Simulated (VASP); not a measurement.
# Zr3TiCu2 (P4mm) in VASP: single point with PBEsol

Aim: the single point of Zr3TiCu2 with PBEsol.

Program: VASP 6.6.1. These are calculated values, not measurements. Logs are shortened: lines on timing, memory, paths and dates and some standing lists are left out, and cuts for length are marked.

### 1 The cell of the first run

Symmetry: P4mm, No. 99, tetragonal system. Conventional cell: a = 3.154 Å, b = 3.154 Å, c = 11.011 Å, α = 90.00°, β = 90.00°, γ = 90.00°. Within 3.7 Å of Zr (site symmetry 4mm) lie 4 Cu at 2.84 Å and 9 Zr at 3.14 to 3.55 Å. Within 3.8 Å of Zr (site symmetry 4mm) lie 5 Cu at 2.86 to 3.36 Å and 4 Ti at 2.97 Å and 5 Zr at 3.15 to 3.55 Å. Zr (site symmetry 4mm) has 5 Cu at 2.93 to 3.97 Å and 8 Zr at 3.14 to 3.15 Å and 1 Ti at 3.30 Å within 4.0 Å. Ti (site symmetry 4mm) has 4 Cu at 2.64 Å and 5 Zr at 2.97 to 3.30 Å and 4 Ti at 3.15 Å within 3.5 Å. Within 3.5 Å of Cu (site symmetry 4mm) lie 4 Ti at 2.64 Å and 5 Zr at 2.93 to 3.36 Å and 4 Cu at 3.15 Å. Cu (site symmetry 4mm) has 8 Zr at 2.84 to 2.86 Å and 4 Cu at 3.15 Å and 1 Ti at 3.74 Å within 3.8 Å.

### 2 Single point, PBEsol

INCAR reads:

```
PREC = Accurate ; ENCUT = 520
EDIFF = 1E-6 ; ISMEAR = 1
SIGMA = 0.1 ; LREAL = F
LASPH = T ; NELM = 80
ALGO = Normal ; ISIF = 2
LWAVE = F ; LCHARG = F
GGA = PS ; NBANDS = 44
```

KPOINTS reads:

```
Automatic mesh
0
Gamma
  6 6 2
```

POSCAR reads:

```
Zr3TiCu2
1.0
    3.1543230000      0.0000000000      0.0000000000
    0.0000000000      3.1543230000      0.0000000000
    0.0000000000      0.0000000000     11.0113270000
Zr Ti Cu
3 1 2
Direct
    0.0000000000      0.0000000000      0.6514510000
    0.0000000000      0.0000000000      0.3293670000
    0.5000000000      0.5000000000      0.8522120000
    0.5000000000      0.5000000000      0.1515830000
    0.0000000000      0.0000000000      0.0241090000
    0.5000000000      0.5000000000      0.4912770000
```

Potentials or basis: VASP PAW PBE potentials, release 64 (Zr_sv, Ti_sv, Cu).

Command:

```sh
cat potpaw_PBE.64/Zr_sv/POTCAR potpaw_PBE.64/Ti_sv/POTCAR potpaw_PBE.64/Cu/POTCAR > POTCAR
mpirun -np 1 vasp_std > vasp.out
```

OUTCAR:

```text
PREC = Accurate
   ENCUT = 520
   EDIFF = 1E-6
   ISMEAR = 1
   LREAL = F
   LASPH = T
   NELM = 80
   ISIF = 2
   GGA = PS

 ion  position               nearest neighbor table
   1  0.000  0.000  0.651-   6 2.84   6 2.84   6 2.84   6 2.84   3 3.14   3 3.14   3 3.14   3 3.14
                             2 3.55
   2  0.000  0.000  0.329-   6 2.86   6 2.86   6 2.86   6 2.86   4 2.97   4 2.97   4 2.97   4 2.97
                             1 3.55
   3  0.500  0.500  0.852-   5 2.93   5 2.93   5 2.93   5 2.93   1 3.14   1 3.14   1 3.14   1 3.14
                             4 3.30
   4  0.500  0.500  0.152-   5 2.64   5 2.64   5 2.64   5 2.64   2 2.97   2 2.97   2 2.97   2 2.97
                             3 3.30
   5  0.000  0.000  0.024-   4 2.64   4 2.64   4 2.64   4 2.64   3 2.93   3 2.93   3 2.93   3 2.93

   6  0.500  0.500  0.491-   1 2.84   1 2.84   1 2.84   1 2.84   2 2.86   2 2.86   2 2.86   2 2.86

  LATTYP: Found a simple tetragonal cell.
 ALAT       =     3.1543230000
 C/A-ratio  =     3.4908685636

  Lattice vectors:

 A1 = (   3.1543230000,   0.0000000000,   0.0000000000)
 A2 = (   0.0000000000,   3.1543230000,   0.0000000000)
 A3 = (   0.0000000000,   0.0000000000,  11.0113270000)

Analysis of symmetry for initial positions (statically):
=====================================================================
 Subroutine PRICEL returns:
 Original cell was already a primitive cell.

 Routine SETGRP: Setting up the symmetry group for a
 simple tetragonal supercell.

 Subroutine GETGRP returns: Found  8 space group operations
 (whereof  8 operations were pure point group operations)
 out of a pool of 16 trial point group operations.

The static configuration has the point symmetry C_4v.

Analysis of symmetry for dynamics (positions and initial velocities):
=====================================================================
 Subroutine PRICEL returns:
 Original cell was already a primitive cell.

 Routine SETGRP: Setting up the symmetry group for a
 simple tetragonal supercell.

 Subroutine GETGRP returns: Found  8 space group operations
 (whereof  8 operations were pure point group operations)
 out of a pool of 16 trial point group operations.

The dynamic configuration has the point symmetry C_4v.

 Subroutine INISYM returns: Found  8 space group operations
 (whereof  8 operations are pure point group operations),
 and found     1 'primitive' translations

----------------------------------------------------------------------------------------

                                     Primitive cell

  volume of cell :     109.5600

  direct lattice vectors                    reciprocal lattice vectors
     3.154323000  0.000000000  0.000000000     0.317025238  0.000000000  0.000000000
     0.000000000  3.154323000  0.000000000     0.000000000  0.317025238  0.000000000
     0.000000000  0.000000000 11.011327000     0.000000000  0.000000000  0.090815576

  length of vectors
     3.154323000  3.154323000 11.011327000     0.317025238  0.317025238  0.090815576

  position of ions in fractional coordinates (direct lattice)
     0.000000000  0.000000000  0.651451000
     0.000000000  0.000000000  0.329367000
     0.500000000  0.500000000  0.852212000
     0.500000000  0.500000000  0.151583000
     0.000000000  0.000000000  0.024109000
     0.500000000  0.500000000  0.491277000

  ion indices of the primitive-cell ions
   primitive index   ion index
                 1           1
                 2           2
                 3           3
                 4           4
                 5           5
                 6           6

----------------------------------------------------------------------------------------

 KPOINTS: Automatic mesh

Automatic generation of k-mesh.
 Grid dimensions read from file:
 generate k-points for:    6    6    2

 Generating k-lattice:

  Cartesian coordinates                     Fractional coordinates (reciprocal lattice)
     0.052837540  0.000000000  0.000000000     0.166666667  0.000000000  0.000000000
     0.000000000  0.052837540  0.000000000     0.000000000  0.166666667  0.000000000
     0.000000000  0.000000000  0.045407788     0.000000000  0.000000000  0.500000000

  Length of vectors
     0.052837540  0.052837540  0.045407788

  Shift w.r.t. Gamma in fractional coordinates (k-lattice)
     0.000000000  0.000000000  0.000000000

 Subroutine IBZKPT returns following result:
 ===========================================

 Found     20 irreducible k-points:

 Following reciprocal coordinates:
            Coordinates               Weight
  0.000000  0.000000  0.000000      1.000000
  0.166667  0.000000  0.000000      4.000000
  0.333333  0.000000  0.000000      4.000000
  0.500000  0.000000  0.000000      2.000000
  0.166667  0.166667  0.000000      4.000000
  0.333333  0.166667  0.000000      8.000000
[... 12 lines left out ...]
  0.500000  0.333333  0.500000      4.000000
  0.500000  0.500000  0.500000      1.000000
   k-points           NKPTS =     20   k-points in BZ     NKDIM =     20   number of bands    NBANDS=     44
   number of dos      NEDOS =    301   number of ions     NIONS =      6
   total plane-waves  NPLWV =  48384
   dimension x,y,z NGX =    24 NGY =   24 NGZ =   84
   dimension x,y,z NGXF=    48 NGYF=   48 NGZF=  168
   ions per type =               3   1   2
   NGX,Y,Z   is equivalent  to a cutoff of  12.65, 12.65, 12.68 a.u.
   NGXF,Y,Z  is equivalent  to a cutoff of  25.30, 25.30, 25.36 a.u.
 SYSTEM =  unknown system
   PREC   = accura    normal or accurate (medium, high low for compatibility)
   ISTART =      0    job   : 0-new  1-cont  2-samecut
   ICHARG =      2    charge: 1-file 2-atom 10-const
   ISPIN  =      1    spin polarized calculation?
   LNONCOLLINEAR =      F non collinear calculations
   LSORBIT =      F    spin-orbit coupling
   LASPH  =      T    aspherical Exc in radial PAW
   ENCUT  =  520.0 eV  38.22 Ry    6.18 a.u.   5.86  5.86 20.47*2*pi/ulx,y,z
   NELM   =     80;   NELMIN=  2; NELMDL= -5     # of ELM steps
   EDIFF  = 0.1E-05   stopping-criterion for ELM
   LREAL  =      F    real-space projection
   EDIFFG = 0.1E-04   stopping-criterion for IOM
   NSW    =      0    number of steps for IOM
   IBRION =     -1    ionic relax: 0-MD 1-quasi-New 2-CG
   NFREE  =      0    steps in history (QN), initial steepest desc. (CG)
   ISIF   =      2    stress and relaxation
   ISYM   =      2    0-nonsym 1-usesym 2-fastsym
   POTIM  = 0.5000    time-step for ionic-motion
   TEBEG  =    0.0;   TEEND  =   0.0 temperature during run
   PSTRESS=    0.0 pullay stress
   NELECT =      70.0000    total number of electrons
   NUPDOWN=      -1.0000    fix difference up-down
   EMIN   =  10.00;   EMAX   =-10.00  energy-range for DOS
   EFERMI =   0.00;   METHOD = LEGACY
   ISMEAR =     1;   SIGMA  =   0.10  broadening in eV -4-tet -1-fermi 0-gaus
   EFERMI_NEDOS =   21; number of points for ismear=-14 and -15
   IALGO  =     38    algorithm
   IMIX   =      4    mixing-type and parameters
     AMIX     =   0.40;   BMIX     =  1.00
     AMIX_MAG =   1.60;   BMIX_MAG =  1.00
  volume/ion in A,a.u.               =      18.26       123.22
  Fermi-wavevector in a.u.,A,eV,Ry     =   1.410014  2.664541 27.050291  1.988140
  Thomas-Fermi vector in A             =   2.532011
   LORBIT       =      0    0 simple, 1 ext, 2 COOP (PROOUT), +10 PAW based schemes
   GGA     = PS    functional components
   LHFCALC =     F    Hartree Fock is set to
   AEXX    =    0.0000 exact exchange contribution
   IVDW    =     0    specifies the selected vdW correction
   LEPSILON=     F    determine dielectric tensor
   LRPA    =     F    only Hartree local field effects (RPA)
 non-spin polarized calculation
 Methfessel and Paxton  Order N= 1 SIGMA  =   0.10
  energy-cutoff  :      520.00
  volume of cell :      109.56
 maximum number of plane-waves:      2992
 NGX is ok and might be reduce to    24
   NGX = 11   NGY = 11   NGZ = 41

 number of electron      70.0000035 magnetization

 Free energy of the ion-electron system (eV)
  ---------------------------------------------------
  ext. energy  EPLUGINS =         0.00000000
  ---------------------------------------------------
  free energy    TOTEN  =       -44.87567205 eV

  energy without entropy =      -44.87184930  energy(sigma->0) =      -44.87439780

 E-fermi :   8.4559     XC(G=0): -11.7048

 val. band max:        8.4429045985   @ k =   0.5000   0.0000   0.0000
 cond. band min:       8.4846646249   @ k =   0.3333   0.1667   0.0000
 fundamental gap:      0.0417600264
 Fermi energy:         8.4559301048

 k-point     1 :       0.0000    0.0000    0.0000
  band No.  band energies     occupation
      1     -48.1781      2.00000
      2     -40.1178      2.00000
      3     -40.0001      2.00000
      4     -39.9338      2.00000
      5     -24.5075      2.00000
      6     -24.4498      2.00000
[... 36 lines left out ...]
     43      11.2493      0.00000
     44      11.3260      0.00000

 k-point     2 :       0.1667    0.0000    0.0000
  band No.  band energies     occupation
      1     -48.1741      2.00000
      2     -40.0957      2.00000
      3     -39.9934      2.00000
      4     -39.9195      2.00000
      5     -24.5032      2.00000
      6     -24.4935      2.00000
[... 36 lines left out ...]
     43      10.5419      0.00000
     44      11.2947      0.00000

 k-point     3 :       0.3333    0.0000    0.0000
  band No.  band energies     occupation
      1     -48.1661      2.00000
      2     -40.0454      2.00000
      3     -39.9859      2.00000
      4     -39.8906      2.00000
      5     -24.5800      2.00000
      6     -24.4948      2.00000
[... 788 lines left out ...]
     43      11.5065      0.00000
     44      11.8646      0.00000

 k-point    20 :       0.5000    0.5000    0.5000
  band No.  band energies     occupation
      1     -48.1468      2.00000
      2     -39.9463      2.00000
      3     -39.9431      2.00000
      4     -39.8191      2.00000
      5     -24.6014      2.00000
      6     -24.6014      2.00000
[... 36 lines left out ...]
     43      12.2252      0.00000
     44      12.9633      0.00000

------------------------ aborting loop because EDIFF is reached ----------------------------------------

  FORCE on cell =-STRESS in cart. coord.  units (eV):
  Direction    XX          YY          ZZ          XY          YZ          ZX
  --------------------------------------------------------------------------------------
  -------------------------------------------------------------------------------------
  Total       -2.1195108     -2.1195108     -2.1537402      0.0000000      0.0000000      0.0000000
  in kB      -30.9951846    -30.9951846    -31.4957463      0.0000000      0.0000000      0.0000000
  external PRESSURE =     -31.1620385 kB  Pullay stress =       0.0000000 kB

 VOLUME and BASIS-vectors are now :
 -----------------------------------------------------------------------------
  energy-cutoff  :      520.00
  volume of cell :      109.56
      direct lattice vectors                 reciprocal lattice vectors
     3.154323000  0.000000000  0.000000000     0.317025238  0.000000000  0.000000000
     0.000000000  3.154323000  0.000000000     0.000000000  0.317025238  0.000000000
     0.000000000  0.000000000 11.011327000     0.000000000  0.000000000  0.090815576

 POSITION                                       TOTAL-FORCE (eV/Angst)
 -----------------------------------------------------------------------------------
      0.00000      0.00000      7.17334         0.000000      0.000000     -0.046022
      0.00000      0.00000      3.62677        -0.000000      0.000000      0.133891
      1.57716      1.57716      9.38399         0.000000     -0.000000      0.016249
      1.57716      1.57716      1.66913         0.000000      0.000000     -0.067926
      0.00000      0.00000      0.26547         0.000000     -0.000000     -0.037509
      1.57716      1.57716      5.40961         0.000000      0.000000      0.001318
 -----------------------------------------------------------------------------------
    total drift:                                0.000000     -0.000000     -0.001715

  FREE ENERGIE OF THE ION-ELECTRON SYSTEM (eV)
  ---------------------------------------------------
  free  energy   TOTEN  =       -44.8756720536 eV

  energy  without entropy=      -44.8718493011  energy(sigma->0) =      -44.87439780
```

Run time: 94 s. Hardware: 1 thread of AMD EPYC 7R13 (Zen 3), shared host; peak memory 0.23 GiB.

What came out:

```
Free energy            : -44.8757 eV
Pressure               : -3.1 GPa
Largest force          : 0.134 eV/Å
Band gap on the k mesh : zero (bands 35 and 36 overlap by 1.07 eV)
```

Forces on the atoms (eV/Å):
```
Zr   0.000  0.000 -0.046
Zr   0.000  0.000  0.134
Zr   0.000  0.000  0.016
Ti   0.000  0.000 -0.068
Cu   0.000  0.000 -0.038
Cu   0.000  0.000  0.001
```

Caveat: the cell stands under tension; the PAW data sets were made with another functional, which shifts forces and pressure a little.
